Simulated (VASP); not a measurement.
# TaRu (P4/mmm) in VASP: a series of runs

The runs below take TaRu through single point, relaxation of cell and atoms, with PBEsol.

All numbers are computed with VASP 6.6.1; they aren't measurements. Logs are shortened: lines on timing, memory, paths and dates and some standing lists are left out, and cuts for length are marked.

## 1. The cell of the first run

Symmetry: P4/mmm, No. 123, tetragonal system. The conventional cell has a = 3.024 Å, b = 3.024 Å, c = 3.387 Å, α = 90.00°, β = 90.00°, γ = 90.00°. Within 3.6 Å of Ta (site symmetry 4/mmm) lie 8 Ru at 2.73 Å and 6 Ta at 3.02 to 3.39 Å. Ru (site symmetry 4/mmm) has 8 Ta at 2.73 Å and 6 Ru at 3.02 to 3.39 Å within 3.6 Å.

## 2. Single point, PBEsol

Contents of INCAR:

```
SYSTEM = TaRu
ALGO = Normal
EDIFF = 1E-6
ENCUT = 520
GGA = PS
ISIF = 2
ISMEAR = -1
LASPH = .True.
LCHARG = .False.
LREAL = .False.
LWAVE = .False.
NBANDS = 20
NELM = 60
PREC = Accurate
SIGMA = 0.05
```

Contents of KPOINTS:

```
k-points
0
Gamma
  14 14 12
  0 0 0
```

Contents of POSCAR:

```
TaRu
1.0
    3.0236177648      0.0000000000      0.0000000000
    0.0000000000      3.0236177648      0.0000000000
    0.0000000000      0.0000000000      3.3871936068
Ta Ru
1 1
Direct
    0.5000000000      0.5000000000      0.5000000000
    0.0000000000      0.0000000000      0.0000000000
```

Potentials or basis: VASP PAW PBE potentials, release 64 (Ta_pv, Ru_pv).

Launch:

```
> cat potpaw_PBE.64/Ta_pv/POTCAR potpaw_PBE.64/Ru_pv/POTCAR > POTCAR
> mpirun -np 1 vasp_std > vasp.out
```

OUTCAR:

```text
SYSTEM = TaRu
   EDIFF = 1E-6
   ENCUT = 520
   GGA = PS
   ISIF = 2
   ISMEAR = -1
   LASPH = .True.
   LREAL = .False.
   NELM = 60
   PREC = Accurate

 ion  position               nearest neighbor table
   1  0.500  0.500  0.500-   2 2.73   2 2.73   2 2.73   2 2.73   2 2.73   2 2.73   2 2.73   2 2.73

   2  0.000  0.000  0.000-   1 2.73   1 2.73   1 2.73   1 2.73   1 2.73   1 2.73   1 2.73   1 2.73

  LATTYP: Found a simple tetragonal cell.
 ALAT       =     3.0236177648
 C/A-ratio  =     1.1202453056

  Lattice vectors:

 A1 = (   3.0236177648,   0.0000000000,   0.0000000000)
 A2 = (   0.0000000000,   3.0236177648,   0.0000000000)
 A3 = (   0.0000000000,   0.0000000000,   3.3871936068)

Analysis of symmetry for initial positions (statically):
=====================================================================
 Subroutine PRICEL returns:
 Original cell was already a primitive cell.

 Routine SETGRP: Setting up the symmetry group for a
 simple tetragonal supercell.

 Subroutine GETGRP returns: Found 16 space group operations
 (whereof 16 operations were pure point group operations)
 out of a pool of 16 trial point group operations.

The static configuration has the point symmetry D_4h.

Analysis of symmetry for dynamics (positions and initial velocities):
=====================================================================
 Subroutine PRICEL returns:
 Original cell was already a primitive cell.

 Routine SETGRP: Setting up the symmetry group for a
 simple tetragonal supercell.

 Subroutine GETGRP returns: Found 16 space group operations
 (whereof 16 operations were pure point group operations)
 out of a pool of 16 trial point group operations.

The dynamic configuration has the point symmetry D_4h.

 Subroutine INISYM returns: Found 16 space group operations
 (whereof 16 operations are pure point group operations),
 and found     1 'primitive' translations

----------------------------------------------------------------------------------------

                                     Primitive cell

  volume of cell :      30.9666

  direct lattice vectors                    reciprocal lattice vectors
     3.023617765  0.000000000  0.000000000     0.330729635  0.000000000  0.000000000
     0.000000000  3.023617765  0.000000000     0.000000000  0.330729635  0.000000000
     0.000000000  0.000000000  3.387193607     0.000000000  0.000000000  0.295229655

  length of vectors
     3.023617765  3.023617765  3.387193607     0.330729635  0.330729635  0.295229655

  position of ions in fractional coordinates (direct lattice)
     0.500000000  0.500000000  0.500000000
     0.000000000  0.000000000  0.000000000

  ion indices of the primitive-cell ions
   primitive index   ion index
                 1           1
                 2           2

----------------------------------------------------------------------------------------

 KPOINTS: k-points

Automatic generation of k-mesh.
 Grid dimensions read from file:
 generate k-points for:   14   14   12

 Generating k-lattice:

  Cartesian coordinates                     Fractional coordinates (reciprocal lattice)
     0.023623545  0.000000000  0.000000000     0.071428571  0.000000000  0.000000000
     0.000000000  0.023623545  0.000000000     0.000000000  0.071428571  0.000000000
     0.000000000  0.000000000  0.024602471     0.000000000  0.000000000  0.083333333

  Length of vectors
     0.023623545  0.023623545  0.024602471

  Shift w.r.t. Gamma in fractional coordinates (k-lattice)
     0.000000000  0.000000000  0.000000000

 Subroutine IBZKPT returns following result:
 ===========================================

 Found    252 irreducible k-points:

 Following reciprocal coordinates:
            Coordinates               Weight
  0.000000  0.000000  0.000000      1.000000
  0.071429  0.000000  0.000000      4.000000
  0.142857  0.000000  0.000000      4.000000
  0.214286  0.000000  0.000000      4.000000
  0.285714  0.000000  0.000000      4.000000
  0.357143  0.000000  0.000000      4.000000
[... 16 lines left out ...]
  0.285714  0.214286  0.000000      8.000000
  0.357143  0.214286  0.000000      8.000000
 [... further k-points ...]
   k-points           NKPTS =    252   k-points in BZ     NKDIM =    252   number of bands    NBANDS=     20
   number of dos      NEDOS =    301   number of ions     NIONS =      2
   total plane-waves  NPLWV =  16128
   dimension x,y,z NGX =    24 NGY =   24 NGZ =   28
   dimension x,y,z NGXF=    48 NGYF=   48 NGZF=   56
   ions per type =               1   1
   NGX,Y,Z   is equivalent  to a cutoff of  13.20, 13.20, 13.74 a.u.
   NGXF,Y,Z  is equivalent  to a cutoff of  26.39, 26.39, 27.49 a.u.
 SYSTEM =  TaRu
   PREC   = accura    normal or accurate (medium, high low for compatibility)
   ISTART =      0    job   : 0-new  1-cont  2-samecut
   ICHARG =      2    charge: 1-file 2-atom 10-const
   ISPIN  =      1    spin polarized calculation?
   LNONCOLLINEAR =      F non collinear calculations
   LSORBIT =      F    spin-orbit coupling
   LASPH  =      T    aspherical Exc in radial PAW
   ENCUT  =  520.0 eV  38.22 Ry    6.18 a.u.   5.62  5.62  6.30*2*pi/ulx,y,z
   NELM   =     60;   NELMIN=  2; NELMDL= -5     # of ELM steps
   EDIFF  = 0.1E-05   stopping-criterion for ELM
   LREAL  =      F    real-space projection
   EDIFFG = 0.1E-04   stopping-criterion for IOM
   NSW    =      0    number of steps for IOM
   IBRION =     -1    ionic relax: 0-MD 1-quasi-New 2-CG
   NFREE  =      0    steps in history (QN), initial steepest desc. (CG)
   ISIF   =      2    stress and relaxation
   ISYM   =      2    0-nonsym 1-usesym 2-fastsym
   POTIM  = 0.5000    time-step for ionic-motion
   TEBEG  =    0.0;   TEEND  =   0.0 temperature during run
   PSTRESS=    0.0 pullay stress
   NELECT =      25.0000    total number of electrons
   NUPDOWN=      -1.0000    fix difference up-down
   EMIN   =  10.00;   EMAX   =-10.00  energy-range for DOS
   EFERMI =   0.00;   METHOD = LEGACY
   ISMEAR =    -1;   SIGMA  =   0.05  broadening in eV -4-tet -1-fermi 0-gaus
   EFERMI_NEDOS =   21; number of points for ismear=-14 and -15
   IALGO  =     38    algorithm
   IMIX   =      4    mixing-type and parameters
     AMIX     =   0.40;   BMIX     =  1.00
     AMIX_MAG =   1.60;   BMIX_MAG =  1.00
  volume/ion in A,a.u.               =      15.48       104.49
  Fermi-wavevector in a.u.,A,eV,Ry     =   1.524369  2.880641 31.615888  2.323702
  Thomas-Fermi vector in A             =   2.632686
   LORBIT       =      0    0 simple, 1 ext, 2 COOP (PROOUT), +10 PAW based schemes
   GGA     = PS    functional components
   LHFCALC =     F    Hartree Fock is set to
   AEXX    =    0.0000 exact exchange contribution
   IVDW    =     0    specifies the selected vdW correction
   LEPSILON=     F    determine dielectric tensor
   LRPA    =     F    only Hartree local field effects (RPA)
 non-spin polarized calculation
  energy-cutoff  :      520.00
  volume of cell :       30.97
 maximum number of plane-waves:       850
 NGX is ok and might be reduce to    24
   NGX = 11   NGY = 11   NGZ = 13

 number of electron      25.0000002 magnetization

 Free energy of the ion-electron system (eV)
  ---------------------------------------------------
  ext. energy  EPLUGINS =         0.00000000
  ---------------------------------------------------
  free energy    TOTEN  =       -23.30783129 eV

  energy without entropy =      -23.29383402  energy(sigma->0) =      -23.30083265

 E-fermi :   9.4150     XC(G=0): -13.5141

 val. band max:        9.4026838524   @ k =   0.1429   0.1429   0.4167
 cond. band min:       9.4235012757   @ k =   0.5000   0.4286   0.1667
 fundamental gap:      0.0208174233
 Fermi energy:         9.4150121294

 k-point     1 :       0.0000    0.0000    0.0000
  band No.  band energies     occupation
      1     -33.4788      2.00000
      2     -33.4235      2.00000
      3     -33.4235      2.00000
      4     -25.3232      2.00000
      5     -25.1679      2.00000
      6     -25.1679      2.00000
[... 12 lines left out ...]
     19      19.0431      0.00000
     20      19.0431      0.00000

 k-point     2 :       0.0714    0.0000    0.0000
  band No.  band energies     occupation
      1     -33.4771      2.00000
      2     -33.4319      2.00000
      3     -33.4222      2.00000
      4     -25.3231      2.00000
      5     -25.1948      2.00000
      6     -25.1670      2.00000
[... 12 lines left out ...]
     19      18.6060      0.00000
     20      19.5336      0.00000

 k-point     3 :       0.1429    0.0000    0.0000
  band No.  band energies     occupation
      1     -33.4724      2.00000
      2     -33.4557      2.00000
      3     -33.4189      2.00000
      4     -25.3228      2.00000
      5     -25.2695      2.00000
      6     -25.1642      2.00000
[... 12 lines left out ...]
     19      18.3306      0.00000
     20      19.9390      0.00000

 k-point     4 :       0.2143    0.0000    0.0000
  band No.  band energies     occupation
      1     -33.4898      2.00000
      2     -33.4656      2.00000
      3     -33.4140      2.00000
      4     -25.3758      2.00000
      5     -25.3223      2.00000
      6     -25.1603      2.00000
[... 12 lines left out ...]
     19      19.9387      0.00000
     20      19.9881      0.00000

 k-point     5 :       0.2857    0.0000    0.0000
  band No.  band energies     occupation
      1     -33.5274      2.00000
      2     -33.4579      2.00000
      3     -33.4085      2.00000
      4     -25.4918      2.00000
      5     -25.3218      2.00000
      6     -25.1559      2.00000
[... 12 lines left out ...]
     19      19.9387      0.00000
     20      21.7000      0.00000
[... 353 lines left out ...]
      6     -25.2318      2.00000
[... 12 lines left out ...]
     19      19.9376      0.00000
     20      22.6482      0.00000

 k-point    22 :       0.2143    0.2143    0.0000
  band No.  band energies     occupation
      1     -33.4905      2.00000
      2     -33.4785      2.00000
      3     -33.4545      2.00000
      4     -25.3753      2.00000
      5     -25.3323      2.00000
      6     -25.3133      2.00000
[... 12 lines left out ...]
     19      19.7838      0.00000
     20      19.9694      0.00000

 k-point    23 :       0.2857    0.2143    0.0000
  band No.  band energies     occupation
      1     -33.5253      2.00000
      2     -33.4807      2.00000
      3     -33.4481      2.00000
      4     -25.4654      2.00000
      5     -25.3375      2.00000
      6     -25.3082      2.00000
[... 12 lines left out ...]
     19      19.9318      0.00000
     20      20.5117      0.00000

 k-point    24 :       0.3571    0.2143    0.0000
  band No.  band energies     occupation
      1     -33.5606      2.00000
      2     -33.4785      2.00000
      3     -33.4424      2.00000
      4     -25.5587      2.00000
      5     -25.3287      2.00000
      6     -25.3035      2.00000
[... 12 lines left out ...]
     19      19.9363      0.00000
     20      21.3099      0.00000

 [... further k-points ...]
[... 5 lines left out ...]
  --------------------------------------------------------------------------------------
  -------------------------------------------------------------------------------------
  Total        0.0365002      0.0365002      0.0353632      0.0000000      0.0000000      0.0000000
  in kB        1.8884772      1.8884772      1.8296532      0.0000000      0.0000000      0.0000000
  external PRESSURE =       1.8688692 kB  Pullay stress =       0.0000000 kB

 VOLUME and BASIS-vectors are now :
 -----------------------------------------------------------------------------
  energy-cutoff  :      520.00
  volume of cell :       30.97
      direct lattice vectors                 reciprocal lattice vectors
     3.023617765  0.000000000  0.000000000     0.330729635  0.000000000  0.000000000
     0.000000000  3.023617765  0.000000000     0.000000000  0.330729635  0.000000000
     0.000000000  0.000000000  3.387193607     0.000000000  0.000000000  0.295229655

 POSITION                                       TOTAL-FORCE (eV/Angst)
 -----------------------------------------------------------------------------------
      1.51181      1.51181      1.69360         0.000000      0.000000      0.000000
      0.00000      0.00000      0.00000         0.000000      0.000000      0.000000
 -----------------------------------------------------------------------------------
    total drift:                                0.000000      0.000000     -0.000000

  FREE ENERGIE OF THE ION-ELECTRON SYSTEM (eV)
  ---------------------------------------------------
  free  energy   TOTEN  =       -23.3078312857 eV

  energy  without entropy=      -23.2938340154  energy(sigma->0) =      -23.30083265
```

Wall time 2 min (1 thread of Oxide Virtual Turin-like, shared host); peak memory 0.24 GiB.

Results:

| Property | Result |
| --- | --- |
| Free energy | -23.3078 eV |
| Pressure | 0.2 GPa |
| Band gap on the k mesh | zero (an odd number of electrons rules out a gap without spin polarisation) |

Levels at points of the mesh, in eV from the Fermi level:
| k point | band 9 | band 10 | band 11 | band 12 | band 13 | band 14 | band 15 | band 16 |
| --- | --- | --- | --- | --- | --- | --- | --- | --- |
| (0.00, 0.00, 0.00) | -5.74 | -2.38 | -2.38 | -1.43 | 0.41 | 1.90 | 4.49 | 4.62 |
| (0.50, 0.00, 0.00) | -3.62 | -2.63 | -2.09 | -1.97 | -1.18 | -0.73 | 0.53 | 1.83 |
| (0.50, 0.50, 0.00) | -4.68 | -4.68 | 0.36 | 1.28 | 1.51 | 1.51 | 3.18 | 4.85 |
| (0.00, 0.00, 0.50) | -3.98 | -2.60 | -1.78 | -1.78 | -0.76 | 0.03 | 0.90 | 0.90 |
| (0.50, 0.00, 0.50) | -3.47 | -3.45 | -0.89 | 0.61 | 0.67 | 0.71 | 1.06 | 4.41 |
| (0.50, 0.50, 0.50) | -3.42 | -3.30 | -2.57 | -2.57 | -0.33 | 0.40 | 3.80 | 5.39 |

Caveat: the PAW data sets were made with another functional, which shifts forces and pressure a little; spin-orbit coupling is left out, which moves the levels of the heavy elements.

[end of part 1 of 2]

The gap in the log of VASP goes by the Fermi energy; the results here count the filled bands.